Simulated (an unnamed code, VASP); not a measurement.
# BaMg2As2 (P-3m1) in two plane-wave programs

Wanted: the spread between two codes on one cell, functional and k mesh. The cell is taken from a series of runs on this material, whose earlier steps may have relaxed, scaled, displaced or heated it; both programs get it as it stands.

Calculated with the unnamed code; plane waves, with VASP 6.6.1 beside it; r2SCAN.

## Step 1: The starting structure

Symmetry: P-3m1, No. 164, trigonal system. Conventional cell: a = 4.493 Å, b = 4.493 Å, c = 7.770 Å, α = 90.00°, β = 90.00°, γ = 120.00°. Nearest to Ba lie 6 As at 3.36 Å. Mg has 4 As at 2.70 to 2.71 Å nearest. As has 4 Mg at 2.70 to 2.71 Å and 3 Ba at 3.36 Å nearest. Farther neighbours are not listed.

Structure file:

```xyz
5
Lattice="4.4930 0.0000 0.0000 -2.2465 3.8910 0.0000 0.0000 0.0000 7.7701" Properties=species:S:1:pos:R:3 pbc="T T T"
Ba    0.0000    0.0000    0.0000
Mg    2.2465    1.2970    2.9314
Mg    0.0000    2.5940    4.8387
As    2.2465    1.2970    5.6315
As    0.0000    2.5940    2.1386
```

## Step 2: VASP: relaxation of cell and atoms, r2SCAN

The relaxed volume is the usual yardstick between codes: in a stiff, nearly cubic crystal its relative difference is about their pressure difference at one cell divided by the bulk modulus.

Lines of VASP's logs that name or quote its potential files are left out.

The input, INCAR:

```
SYSTEM = BaMg2As2
PREC = Accurate
ENCUT = 660
EDIFF = 1E-07
NELM = 120
ISMEAR = -1
SIGMA = 0.01
LREAL = .FALSE.
ALGO = Normal
METAGGA = R2SCAN
LASPH = .TRUE.
NBANDS = 18
LORBIT = 11
LWAVE = .FALSE.
LCHARG = .FALSE.
ISIF = 3
IBRION = 2
NSW = 80
EDIFFG = -0.005
GGA_COMPAT = .FALSE.
NELMIN = 4
EFERMI = MIDGAP
LMIXTAU = .TRUE.
KPAR = 2
```

The input, POSCAR:

```
BaMg2As2
1.0
    4.4929840000      0.0000000000      0.0000000000
   -2.2464920000      3.8910380000      0.0000000000
    0.0000000000      0.0000000000      7.7700560000
Ba Mg As
1 2 2
Direct
    0.0000000000      0.0000000000      0.0000000000
    0.6666667095      0.3333334190      0.3772635615
    0.3333332905      0.6666665810      0.6227364385
    0.6666667095      0.3333334190      0.7247646606
    0.3333332905      0.6666665810      0.2752353394
```

The input, KPOINTS:

```
Automatic mesh
0
Gamma
7 7 4
0 0 0
```

PAW data sets: Ba_sv, Mg and As (PBE family, release 64).

On the command line:

```sh
$ mpirun -np 2 vasp_std
```

Numbers of over 12 decimals in the logs are rounded to 6 here.

The program printed:

```text
[banner, memory and clock lines left out]
running    2 mpi-ranks, on    1 nodes
 distrk:  each k-point on    1 cores,    2 groups
 distr:  one band on    1 cores,    1 groups

 POSCAR found type information on POSCAR BaMgAs
 POSCAR found :  3 types and       5 ions
|                                                                             |
|               ----> ADVICE to this user running VASP <----                  |
|                                                                             |
|     You enforced a specific xc type in the INCAR file but a different       |
|     [... a line on the potential file left out ...]
|     I HOPE YOU KNOW WHAT YOU ARE DOING!                                     |
|                                                                             |

 LDA part: xc-table for (None), standard interpolation
 POSCAR, INCAR and KPOINTS ok, starting setup
 FFT: planning ... GRIDC
 FFT: planning ... GRID_SOFT
 FFT: planning ... GRID
 WAVECAR not read
 entering main loop
       N       E                     dE             d eps       ncg     rms          rms(c)
DAV:   1     0.789809971058E+02    0.78981E+02   -0.11243E+04  1008   0.138E+03
DAV:   2    -0.633178022567E+02   -0.14230E+03   -0.13896E+03  1350   0.188E+02
DAV:   3    -0.746818177603E+02   -0.11364E+02   -0.11331E+02  1356   0.586E+01
DAV:   4    -0.749656249136E+02   -0.28381E+00   -0.28357E+00  1516   0.873E+00
DAV:   5    -0.749720530257E+02   -0.64281E-02   -0.64272E-02  1462   0.102E+00    0.574E+00
DAV:   6    -0.719631380303E+02    0.30089E+01   -0.34831E+00  1344   0.817E+00    0.331E+00
DAV:   7    -0.690518721576E+02    0.29113E+01   -0.13364E+00  1124   0.775E+00    0.157E+00
DAV:   8    -0.696829312044E+02   -0.63106E+00   -0.70500E-01  1216   0.653E+00    0.924E-01
DAV:   9    -0.697463699553E+02   -0.63439E-01   -0.43717E-01  1080   0.422E+00    0.431E-01
DAV:  10    -0.697531462360E+02   -0.67763E-02   -0.19427E-01  1038   0.306E+00    0.282E-01
DAV:  11    -0.698200423349E+02   -0.66896E-01   -0.39990E-02  1144   0.162E+00    0.122E-01
DAV:  12    -0.698375456044E+02   -0.17503E-01   -0.10294E-02  1144   0.109E+00    0.659E-02
DAV:  13    -0.698383120117E+02   -0.76641E-03   -0.22464E-03  1106   0.446E-01    0.530E-02
DAV:  14    -0.698388511885E+02   -0.53918E-03   -0.41351E-04  1180   0.234E-01    0.808E-03
DAV:  15    -0.698390626565E+02   -0.21147E-03   -0.12993E-04  1148   0.108E-01    0.587E-03
DAV:  16    -0.698390655644E+02   -0.29079E-05   -0.20306E-05  1214   0.477E-02    0.281E-03
DAV:  17    -0.698390733476E+02   -0.77832E-05   -0.11850E-05  1094   0.333E-02    0.230E-03
DAV:  18    -0.698390726215E+02    0.72612E-06   -0.19444E-06  1140   0.124E-02    0.112E-03
DAV:  19    -0.698390738142E+02   -0.11927E-05   -0.24555E-07  1130   0.440E-03    0.224E-04
DAV:  20    -0.698390734671E+02    0.34715E-06   -0.44371E-08   662   0.172E-03    0.312E-04
DAV:  21    -0.698390738751E+02   -0.40804E-06   -0.22892E-08   604   0.161E-03    0.182E-04
DAV:  22    -0.698390737200E+02    0.15512E-06   -0.11552E-08   588   0.103E-03    0.833E-05
DAV:  23    -0.698390738157E+02   -0.95764E-07   -0.18995E-09   588   0.306E-04
   1 F= -.69839074E+02 E0= -.69839074E+02  d E =-.698391E+02
[...]
2 F= -.69839238E+02 E0= -.69839238E+02  d E =-.164463E-03
[...]
3 F= -.69839244E+02 E0= -.69839244E+02  d E =-.169767E-03
[...]
4 F= -.69839296E+02 E0= -.69839296E+02  d E =-.522693E-04
[...]
5 F= -.69839314E+02 E0= -.69839314E+02  d E =-.705138E-04
 curvature:  -1.22 expect dE=-0.156E-04 dE for cont linesearch -0.536E-07
 trial: gam= 0.22784 g(F)=  0.723E-05 g(S)=  0.562E-05 ort = 0.189E-05 (trialstep = 0.123E+01)
 search vector abs. value=  0.179E-04
 bond charge predicted
       N       E                     dE             d eps       ncg     rms          rms(c)
DAV:   1    -0.698393252172E+02   -0.11162E-04   -0.41032E-04  1026   0.112E-01    0.826E-03
DAV:   2    -0.698393248268E+02    0.39036E-06   -0.20708E-05  1202   0.253E-02    0.445E-03
DAV:   3    -0.698393249310E+02   -0.10419E-06   -0.28532E-06  1346   0.103E-02    0.161E-03
DAV:   4    -0.698393251485E+02   -0.21744E-06   -0.47503E-07  1144   0.415E-03    0.621E-04
DAV:   5    -0.698393254255E+02   -0.27706E-06   -0.90670E-08   610   0.249E-03    0.340E-04
DAV:   6    -0.698393255575E+02   -0.13200E-06   -0.47958E-08   546   0.181E-03    0.174E-04
DAV:   7    -0.698393256460E+02   -0.88416E-07   -0.20245E-08   538   0.123E-03
   6 F= -.69839326E+02 E0= -.69839326E+02  d E =-.115491E-04
 trial-energy change:   -0.000012  1 .order   -0.000010   -0.000016   -0.000004
 step:   1.4642(harm=  1.6484)  dis= 0.00076  next Energy=   -69.839326 (dE=-0.120E-04)
 reached required accuracy - stopping structural energy minimisation
```

From OUTCAR (step 2):

```text
ion  position               nearest neighbor table
   1  0.000  0.000  0.000-   5 3.36   4 3.36   4 3.36   5 3.36   4 3.36   5 3.36   3 3.91   2 3.91
                             3 3.91   2 3.91   3 3.91   2 3.91
   2  0.667  0.333  0.377-   4 2.70   5 2.71   5 2.71   5 2.71   3 3.22   3 3.22   3 3.22   1 3.91
                             1 3.91   1 3.91
   3  0.333  0.667  0.623-   5 2.70   4 2.71   4 2.71   4 2.71   2 3.22   2 3.22   2 3.22   1 3.91
                             1 3.91   1 3.91
   4  0.667  0.333  0.725-   2 2.70   3 2.71   3 2.71   3 2.71   1 3.36   1 3.36   1 3.36
   5  0.333  0.667  0.275-   3 2.70   2 2.71   2 2.71   2 2.71   1 3.36   1 3.36   1 3.36

  LATTYP: Found a hexagonal cell.
 ALAT       =     4.4929840000
 C/A-ratio  =     1.7293753995

 Subroutine GETGRP returns: Found 12 space group operations
 (whereof 12 operations were pure point group operations)

The static configuration has the point symmetry D_3d.

 Found     28 irreducible k-points:

   k-points           NKPTS =     28   k-points in BZ     NKDIM =     28   number of bands    NBANDS=     18

   dimension x,y,z NGX =    40 NGY =   40 NGZ =   70
   dimension x,y,z NGXF=    80 NGYF=   80 NGZF=  140

   ENCUT  =  660.0 eV  48.51 Ry    6.96 a.u.   9.41  9.41 16.28*2*pi/ulx,y,z

   NELECT =      24.0000    total number of electrons

 k-points in reciprocal lattice and weights: Automatic mesh
   0.00000000  0.00000000  0.00000000       0.005
   0.14285714 -0.00000000  0.00000000       0.031
   0.28571429 -0.00000000  0.00000000       0.031
   0.42857143 -0.00000000  0.00000000       0.031
   0.14285714  0.14285714  0.00000000       0.031
   0.28571429  0.14285714  0.00000000       0.061
   0.42857143  0.14285714  0.00000000       0.031
   0.28571429  0.28571429  0.00000000       0.031
   0.00000000  0.00000000  0.25000000       0.010
[...]
0.42857143  0.14285714  0.50000000       0.031
   0.28571429  0.28571429  0.50000000       0.031

 average (electrostatic) potential at core
       1 -42.2566       2 -42.0938       3 -42.0938       4 -55.0164       5 -55.0164

 E-fermi :   2.9742

 k-point     1 :       0.0000    0.0000    0.0000
  band No.  band energies     occupation
    ...
      8       1.3681      2.00000
      9       1.3681      2.00000
     10       2.1821      2.00000
     11       2.2550      2.00000
     12       2.2550      2.00000
     13       4.1889      0.00000
     14       5.0210      0.00000
     15       5.1272      0.00000
     16       5.9121      0.00000
     17       5.9121      0.00000
    ...

 k-point     2 :       0.1429   -0.0000    0.0000
  band No.  band energies     occupation
    ...
      8       0.8158      2.00000
      9       1.2993      2.00000
     10       1.3017      2.00000
     11       1.9440      2.00000
     12       2.0261      2.00000
     13       4.6117      0.00000
     14       5.0088      0.00000
     15       5.8739      0.00000
     16       6.1151      0.00000
     17       6.2137      0.00000
    ...

 k-point     3 :       0.2857   -0.0000    0.0000
  band No.  band energies     occupation
    ...
      8      -0.2875      2.00000
      9       0.5249      2.00000
     10       1.1527      2.00000
     11       1.4635      2.00000
     12       1.6163      2.00000
     13       4.1501      0.00000
     14       5.4902      0.00000
     15       6.7285      0.00000
     16       6.7588      0.00000
     17       6.8136      0.00000
    ...

  Total        0.0045347      0.0045347     -0.0037363     -0.0000000      0.0000000      0.0000000
  in kB        0.0535686      0.0535686     -0.0441374     -0.0000000      0.0000000      0.0000000
  external PRESSURE =       0.0209999 kB  Pullay stress =       0.0000000 kB

  energy-cutoff  :      660.00
  volume of cell :      135.63
      direct lattice vectors                 reciprocal lattice vectors
     4.486894765  0.000000000  0.000000000     0.222871285  0.128674805  0.000000000
    -2.243447382  3.885764569 -0.000000000    -0.000000000  0.257349611  0.000000000
    -0.000000000 -0.000000000  7.779079224    -0.000000000  0.000000000  0.128549918

 POSITION                                       TOTAL-FORCE (eV/Angst)
 -----------------------------------------------------------------------------------
      4.48689      0.00000      0.00000         0.000000      0.000000      0.000000
      2.24345      1.29526      2.93806        -0.000000      0.000000      0.002840
     -0.00000      2.59051      4.84102         0.000000     -0.000000     -0.002840
      2.24345      1.29526      5.63564        -0.000000     -0.000000     -0.000404
     -0.00000      2.59051      2.14344         0.000000      0.000000      0.000404
 -----------------------------------------------------------------------------------
    total drift:                                0.000000      0.000000     -0.000000

  FREE ENERGIE OF THE ION-ELECTRON SYSTEM (eV)
  ---------------------------------------------------
  free  energy   TOTEN  =       -69.8393256460 eV

  energy  without entropy=      -69.8393256460  energy(sigma->0) =      -69.83932565

 reached required accuracy - stopping structural energy minimisation

 total charge
# of ion       s       p       d       tot
------------------------------------------
    1        2.024   5.622   0.284   7.929
    2        0.163   0.136   0.024   0.323
    3        0.163   0.136   0.024   0.323
    4        1.195   1.680   0.007   2.882
    5        1.195   1.680   0.007   2.882
--------------------------------------------------
tot          4.739   9.254   0.347  14.340

[... 3 further parts left out ...]
```

CONTCAR:

```
BaMg2As2
   1.00000000000000
     4.4868947648795903    0.0000000000000000    0.0000000000000000
    -2.2434473824397951    3.8857645688461018   -0.0000000000000000
    -0.0000000000000000   -0.0000000000000000    7.7790792243707338
  Ba              Mg              As
     1     2     2
Direct
     1.0000000000000000    0.0000000000000000    0.0000000000000000
     0.6666667094999994    0.3333334189999988    0.3776870518958115
     0.3333332905000006    0.6666665810000012    0.6223129481041886
     0.6666667094999994    0.3333334189999988    0.7244612786132578
     0.3333332905000006    0.6666665810000012    0.2755387213867422
```

The run keeps the 12 symmetry operations of its start, so it cannot find a distortion of lower symmetry.

[end of part 1 of 2]

[Lines on the potential files, build, host, timing and source positions are cut from VASP's logs without a mark.]

[Logs are printed without paths, hosts, clocks, repeated set-up lines and the standing remarks that a program may print on its own settings, such as how far it seeks lower states.]

[Hosts, paths, dates, database ids (printed as entryN), source tags and the programs' standing remarks are cut or masked in the printed files.]

[VASP runs that did not converge can be left out without a line of their own.]
